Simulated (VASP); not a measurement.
# Ti3AlC2 (P6_3/mmc) in VASP: single point with r2SCAN

Aim: the single point of Ti3AlC2 with r2SCAN.

All numbers are computed with VASP 6.6.1; they aren't measurements. Logs are shortened: lines on timing, memory, paths and dates and some standing lists are left out, and cuts for length are marked.

### Step 1. The cell of the first run

Symmetry: P6_3/mmc, No. 194, hexagonal system. The conventional cell has a = 3.090 Å, b = 3.090 Å, c = 18.758 Å, α = 90.00°, β = 90.00°, γ = 120.00°. Within 3.1 Å of Ti (site symmetry -3m) lie 6 C at 2.21 Å and 12 Ti at 2.97 to 3.09 Å. Ti (site symmetry 3m) has 3 C at 2.08 Å within 2.8 Å. Al (site symmetry -6m2) has 6 Ti at 2.92 Å and 6 Al at 3.09 Å and 6 C at 3.83 Å within 3.9 Å. Within 2.8 Å of C (site symmetry 3m) lie 6 Ti at 2.08 to 2.21 Å.

### Step 2. Single point, r2SCAN

Contents of POSCAR:

```
Ti3AlC2
1.0
    3.0897658139      0.0000000029      0.0000000000
   -1.5448829095      2.6758156852      0.0000000000
    0.0000000000      0.0000000000     18.7582959000
Ti Al C
6 2 4
Direct
    0.0000000000      0.0000000000      0.0000000000
    0.0000000000      0.0000000000      0.5000000000
    0.3333333333      0.6666666667      0.1264314600
    0.6666666667      0.3333333333      0.6264314600
    0.3333333333      0.6666666667      0.3735685400
    0.6666666667      0.3333333333      0.8735685400
    0.0000000000      0.0000000000      0.2500000000
    0.0000000000      0.0000000000      0.7500000000
    0.3333333333      0.6666666667      0.5692380716
    0.6666666667      0.3333333333      0.0692380716
    0.3333333333      0.6666666667      0.9307619284
    0.6666666667      0.3333333333      0.4307619284
```

Contents of INCAR.step1:

```
  ALGO = Normal
  EDIFF = 1E-4
  ENCUT = 520
  GGA = PE
  ISMEAR = -1
  LASPH = True
  LCHARG = False
  LREAL = False
  LWAVE = True
  NBANDS = 59
  NELM = 60
  PREC = Accurate
  SIGMA = 0.1
```

Contents of INCAR.step2:

```
  ALGO = Normal
  EDIFF = 1E-6
  ENCUT = 520
  ISIF = 2
  ISMEAR = -1
  ISTART = 1
  LASPH = True
  LCHARG = False
  LMIXTAU = True
  LREAL = False
  LWAVE = False
  METAGGA = R2SCAN
  NBANDS = 59
  NELM = 60
  PREC = Accurate
  SIGMA = 0.1
```

Contents of KPOINTS:

```
k-points
0
Gamma
  13 13 2
```

Potentials or basis: VASP PAW PBE potentials, release 64 (Ti_sv, Al, C).

Launch:

```bash
> cat potpaw_PBE.64/Ti_sv/POTCAR potpaw_PBE.64/Al/POTCAR potpaw_PBE.64/C/POTCAR > POTCAR
> cp INCAR.step1 INCAR
> mpirun -np 1 vasp_std > vasp.out
> cp INCAR.step2 INCAR
> mpirun -np 1 vasp_std > vasp.out
```

OUTCAR:

```text
EDIFF = 1E-6
   ENCUT = 520
   ISIF = 2
   ISMEAR = -1
   ISTART = 1
   LASPH = True
   LREAL = False
   METAGGA = R2SCAN
   NELM = 60
   PREC = Accurate

 ion  position               nearest neighbor table
   1  0.000  0.000  0.000-  10 2.21  11 2.21  10 2.21  11 2.21  10 2.21  11 2.21
   2  0.000  0.000  0.500-   9 2.21  12 2.21  12 2.21   9 2.21  12 2.21   9 2.21
   3  0.333  0.667  0.126-  10 2.08  10 2.08  10 2.08   7 2.92   7 2.92   7 2.92
   4  0.667  0.333  0.626-   9 2.08   9 2.08   9 2.08   8 2.92   8 2.92   8 2.92
   5  0.333  0.667  0.374-  12 2.08  12 2.08  12 2.08   7 2.92   7 2.92   7 2.92
   6  0.667  0.333  0.874-  11 2.08  11 2.08  11 2.08   8 2.92   8 2.92   8 2.92
   7  0.000  0.000  0.250-   3 2.92   5 2.92   3 2.92   5 2.92   3 2.92   5 2.92
   8  0.000  0.000  0.750-   4 2.92   6 2.92   4 2.92   6 2.92   4 2.92   6 2.92
   9  0.333  0.667  0.569-   4 2.08   4 2.08   4 2.08   2 2.21   2 2.21   2 2.21
  10  0.667  0.333  0.069-   3 2.08   3 2.08   3 2.08   1 2.21   1 2.21   1 2.21
  11  0.333  0.667  0.931-   6 2.08   6 2.08   6 2.08   1 2.21   1 2.21   1 2.21
  12  0.667  0.333  0.431-   5 2.08   5 2.08   5 2.08   2 2.21   2 2.21   2 2.21

  LATTYP: Found a hexagonal cell.
 ALAT       =     3.0897658139
 C/A-ratio  =     6.0711060416

  Lattice vectors:

 A1 = (   3.0897658139,   0.0000000029,   0.0000000000)
 A2 = (  -1.5448829095,   2.6758156852,   0.0000000000)
 A3 = (   0.0000000000,   0.0000000000,  18.7582959000)

Analysis of symmetry for initial positions (statically):
=====================================================================
 Subroutine PRICEL returns:
 Original cell was already a primitive cell.

 Routine SETGRP: Setting up the symmetry group for a
 hexagonal supercell.

 Subroutine GETGRP returns: Found 24 space group operations
 (whereof 12 operations were pure point group operations)
 out of a pool of 24 trial point group operations.

The static configuration has the point symmetry D_3d.
 The point group associated with its full space group is D_6h.

Analysis of symmetry for dynamics (positions and initial velocities):
=====================================================================
 Subroutine PRICEL returns:
 Original cell was already a primitive cell.

 Routine SETGRP: Setting up the symmetry group for a
 hexagonal supercell.

 Subroutine GETGRP returns: Found 24 space group operations
 (whereof 12 operations were pure point group operations)
 out of a pool of 24 trial point group operations.

The dynamic configuration has the point symmetry D_3d.
 The point group associated with its full space group is D_6h.

 Subroutine INISYM returns: Found 24 space group operations
 (whereof 12 operations are pure point group operations),
 and found     1 'primitive' translations

----------------------------------------------------------------------------------------

                                     Primitive cell

  volume of cell :     155.0869

  direct lattice vectors                    reciprocal lattice vectors
     3.089765814  0.000000003  0.000000000     0.323649124  0.186858909  0.000000000
    -1.544882910  2.675815685  0.000000000    -0.000000000  0.373717818  0.000000000
     0.000000000  0.000000000 18.758295900     0.000000000  0.000000000  0.053309747

  length of vectors
     3.089765814  3.089765814 18.758295900     0.373717818  0.373717818  0.053309747

  position of ions in fractional coordinates (direct lattice)
     0.000000000  0.000000000  0.000000000
     0.000000000  0.000000000  0.500000000
     0.333333333  0.666666667  0.126431460
     0.666666667  0.333333333  0.626431460
     0.333333333  0.666666667  0.373568540
     0.666666667  0.333333333  0.873568540
     0.000000000  0.000000000  0.250000000
     0.000000000  0.000000000  0.750000000
     0.333333333  0.666666667  0.569238072
     0.666666667  0.333333333  0.069238072
     0.333333333  0.666666667  0.930761928
     0.666666667  0.333333333  0.430761928

  ion indices of the primitive-cell ions
   primitive index   ion index
                 1           1
                 2           2
                 3           3
                 4           4
                 5           5
                 6           6
                 7           7
                 8           8
                 9           9
                10          10
                11          11
                12          12

----------------------------------------------------------------------------------------

 KPOINTS: k-points

Automatic generation of k-mesh.
 Grid dimensions read from file:
 generate k-points for:   13   13    2

 Generating k-lattice:

  Cartesian coordinates                     Fractional coordinates (reciprocal lattice)
     0.024896086  0.014373762  0.000000000     0.076923077 -0.000000000  0.000000000
    -0.000000000  0.028747524  0.000000000     0.000000000  0.076923077  0.000000000
     0.000000000  0.000000000  0.026654873     0.000000000  0.000000000  0.500000000

  Length of vectors
     0.028747524  0.028747524  0.026654873

  Shift w.r.t. Gamma in fractional coordinates (k-lattice)
     0.000000000  0.000000000  0.000000000

 Subroutine IBZKPT returns following result:
 ===========================================

 Found     42 irreducible k-points:

 Following reciprocal coordinates:
            Coordinates               Weight
  0.000000  0.000000  0.000000      1.000000
  0.076923  0.000000  0.000000      6.000000
  0.153846  0.000000  0.000000      6.000000
  0.230769  0.000000  0.000000      6.000000
  0.307692  0.000000  0.000000      6.000000
  0.384615  0.000000  0.000000      6.000000
[... 16 lines left out ...]
  0.076923  0.000000  0.500000      6.000000
  0.153846  0.000000  0.500000      6.000000
 [... further k-points ...]
   k-points           NKPTS =     42   k-points in BZ     NKDIM =     42   number of bands    NBANDS=     59
   number of dos      NEDOS =    301   number of ions     NIONS =     12
   total plane-waves  NPLWV =  80640
   dimension x,y,z NGX =    24 NGY =   24 NGZ =  140
   dimension x,y,z NGXF=    48 NGYF=   48 NGZF=  280
   ions per type =               6   2   4
   NGX,Y,Z   is equivalent  to a cutoff of  12.91, 12.91, 12.41 a.u.
   NGXF,Y,Z  is equivalent  to a cutoff of  25.83, 25.83, 24.82 a.u.
 SYSTEM =  unknown system
   PREC   = accura    normal or accurate (medium, high low for compatibility)
   ISTART =      1    job   : 0-new  1-cont  2-samecut
   ICHARG =      0    charge: 1-file 2-atom 10-const
   ISPIN  =      1    spin polarized calculation?
   LNONCOLLINEAR =      F non collinear calculations
   LSORBIT =      F    spin-orbit coupling
   LASPH  =      T    aspherical Exc in radial PAW
   ENCUT  =  520.0 eV  38.22 Ry    6.18 a.u.   5.74  5.74 34.88*2*pi/ulx,y,z
   NELM   =     60;   NELMIN=  2; NELMDL=  0     # of ELM steps
   EDIFF  = 0.1E-05   stopping-criterion for ELM
   LREAL  =      F    real-space projection
   EDIFFG = 0.1E-04   stopping-criterion for IOM
   NSW    =      0    number of steps for IOM
   IBRION =     -1    ionic relax: 0-MD 1-quasi-New 2-CG
   NFREE  =      0    steps in history (QN), initial steepest desc. (CG)
   ISIF   =      2    stress and relaxation
   ISYM   =      2    0-nonsym 1-usesym 2-fastsym
   POTIM  = 0.5000    time-step for ionic-motion
   TEBEG  =    0.0;   TEEND  =   0.0 temperature during run
   PSTRESS=    0.0 pullay stress
   NELECT =      94.0000    total number of electrons
   NUPDOWN=      -1.0000    fix difference up-down
   EMIN   =  10.00;   EMAX   =-10.00  energy-range for DOS
   EFERMI =   0.00;   METHOD = LEGACY
   ISMEAR =    -1;   SIGMA  =   0.10  broadening in eV -4-tet -1-fermi 0-gaus
   EFERMI_NEDOS =   21; number of points for ismear=-14 and -15
   IALGO  =     38    algorithm
   IMIX   =      4    mixing-type and parameters
     AMIX     =   0.40;   BMIX     =  1.00
     AMIX_MAG =   1.60;   BMIX_MAG =  1.00
  volume/ion in A,a.u.               =      12.92        87.21
  Fermi-wavevector in a.u.,A,eV,Ry     =   1.385455  2.618130 26.116184  1.919485
  Thomas-Fermi vector in A             =   2.509863
   LORBIT       =      0    0 simple, 1 ext, 2 COOP (PROOUT), +10 PAW based schemes
   METAGGA = R2SCAN    functional components
   LHFCALC =     F    Hartree Fock is set to
   AEXX    =    0.0000 exact exchange contribution
   IVDW    =     0    specifies the selected vdW correction
   LEPSILON=     F    determine dielectric tensor
   LRPA    =     F    only Hartree local field effects (RPA)
 non-spin polarized calculation
  energy-cutoff  :      520.00
  volume of cell :      155.09
 maximum number of plane-waves:      4202
 NGX is ok and might be reduce to    24
   NGX = 11   NGY = 11   NGZ = 69

 number of electron      93.9999982 magnetization

 Free energy of the ion-electron system (eV)
  ---------------------------------------------------
  ext. energy  EPLUGINS =         0.00000000
  ---------------------------------------------------
  free energy    TOTEN  =      -141.62213871 eV

  energy without entropy =     -141.50810863  energy(sigma->0) =     -141.56512367

 E-fermi :   8.3125     XC(G=0): -12.4732

 val. band max:        8.2923362981   @ k =   0.1538   0.0769   0.0000
 cond. band min:       8.3473974964   @ k =   0.2308   0.0769   0.0000
 fundamental gap:      0.0550611983
 Fermi energy:         8.3125254359

 k-point     1 :       0.0000    0.0000    0.0000
  band No.  band energies     occupation
      1     -50.8092      2.00000
      2     -50.8092      2.00000
      3     -50.7166      2.00000
      4     -50.7165      2.00000
      5     -50.7004      2.00000
      6     -50.7004      2.00000
[... 51 lines left out ...]
     58      10.2817      0.00000
     59      11.1886      0.00000

 k-point     2 :       0.0769    0.0000    0.0000
  band No.  band energies     occupation
      1     -50.8060      2.00000
      2     -50.8060      2.00000
      3     -50.7140      2.00000
      4     -50.7140      2.00000
      5     -50.6986      2.00000
      6     -50.6985      2.00000
[... 51 lines left out ...]
     58      10.3708      0.00000
     59      11.1364      0.00000

 k-point     3 :       0.1538    0.0000    0.0000
  band No.  band energies     occupation
      1     -50.7970      2.00000
      2     -50.7970      2.00000
      3     -50.7069      2.00000
      4     -50.7069      2.00000
      5     -50.6935      2.00000
      6     -50.6935      2.00000
[... 1238 lines left out ...]
      5     -50.6986      2.00000
      6     -50.6986      2.00000
[... 51 lines left out ...]
     58      10.3499      0.00000
     59      11.1544      0.00000

 k-point    24 :       0.1538    0.0000    0.5000
  band No.  band energies     occupation
      1     -50.7970      2.00000
      2     -50.7970      2.00000
      3     -50.7069      2.00000
      4     -50.7069      2.00000
      5     -50.6935      2.00000
      6     -50.6935      2.00000
[... 51 lines left out ...]
     58      10.4110      0.00000
     59      11.2289      0.00000

 [... further k-points ...]
[... 5 lines left out ...]
  --------------------------------------------------------------------------------------
  -------------------------------------------------------------------------------------
  Total       -2.7464955     -2.7464955     -2.3231701      0.0000000      0.0000000      0.0000000
  in kB      -28.3735928    -28.3735928    -24.0002882      0.0000000      0.0000000      0.0000000
  external PRESSURE =     -26.9158246 kB  Pullay stress =       0.0000000 kB

 VOLUME and BASIS-vectors are now :
 -----------------------------------------------------------------------------
  energy-cutoff  :      520.00
  volume of cell :      155.09
      direct lattice vectors                 reciprocal lattice vectors
     3.089765814  0.000000003  0.000000000     0.323649124  0.186858909  0.000000000
    -1.544882910  2.675815685  0.000000000    -0.000000000  0.373717818  0.000000000
     0.000000000  0.000000000 18.758295900     0.000000000  0.000000000  0.053309747

 POSITION                                       TOTAL-FORCE (eV/Angst)
 -----------------------------------------------------------------------------------
      0.00000      0.00000      0.00000         0.000000      0.000000     -0.000000
      0.00000      0.00000      9.37915         0.000000      0.000000     -0.000000
     -0.00000      1.78388      2.37164        -0.000000      0.000000      0.087307
      1.54488      0.89194     11.75079         0.000000      0.000000      0.087307
     -0.00000      1.78388      7.00751        -0.000000     -0.000000     -0.087307
      1.54488      0.89194     16.38666         0.000000      0.000000     -0.087307
      0.00000      0.00000      4.68957         0.000000     -0.000000     -0.000000
      0.00000      0.00000     14.06872        -0.000000      0.000000     -0.000000
     -0.00000      1.78388     10.67794         0.000000     -0.000000     -0.027173
      1.54488      0.89194      1.29879         0.000000     -0.000000     -0.027173
     -0.00000      1.78388     17.45951         0.000000      0.000000      0.027173
      1.54488      0.89194      8.08036        -0.000000      0.000000      0.027173
 -----------------------------------------------------------------------------------
    total drift:                               -0.000000     -0.000000      0.000000

  FREE ENERGIE OF THE ION-ELECTRON SYSTEM (eV)
  ---------------------------------------------------
  free  energy   TOTEN  =      -141.6221387058 eV

  energy  without entropy=     -141.5081086307  energy(sigma->0) =     -141.56512367
```

Run time: 13 min. Hardware: 1 thread of Intel Xeon 6975P-C (Granite Rapids), shared host; peak memory 0.49 GiB.

Results:

```
Free energy            : -141.6221 eV
Pressure               : -2.7 GPa
Largest force          : 0.087 eV/Å
Band gap on the k mesh : zero (bands 47 and 48 overlap by 1.87 eV)
```

Forces on the atoms (eV/Å):
```
Ti   0.000  0.000  0.000
Ti   0.000  0.000  0.000
Ti   0.000  0.000  0.087
Ti   0.000  0.000  0.087
Ti   0.000  0.000 -0.087
Ti   0.000  0.000 -0.087
Al   0.000  0.000  0.000
Al   0.000  0.000  0.000
C    0.000  0.000 -0.027
C    0.000  0.000 -0.027
C    0.000  0.000  0.027
C    0.000  0.000  0.027
```

Stress tensor (GPa, compression positive):
```
-2.84  0.00  0.00
 0.00 -2.84  0.00
 0.00  0.00 -2.40
```

Levels at points of the mesh, in eV from the Fermi level:
| k point | band 44 | band 45 | band 46 | band 47 | band 48 | band 49 | band 50 | band 51 | band 52 | band 53 |
| --- | --- | --- | --- | --- | --- | --- | --- | --- | --- | --- |
| (0.00, 0.00, 0.00) | -1.26 | 0.71 | 0.80 | 0.80 | 0.81 | 0.81 | 0.83 | 1.69 | 1.69 | 1.70 |
| (0.00, 0.00, 0.50) | -1.57 | 0.78 | 0.78 | 0.80 | 0.80 | 0.80 | 0.80 | 1.69 | 1.69 | 1.69 |

Caveat: the PAW data sets were made with another functional, which shifts forces and pressure a little.

The gap in the log of VASP goes by the Fermi energy; the results here count the filled bands.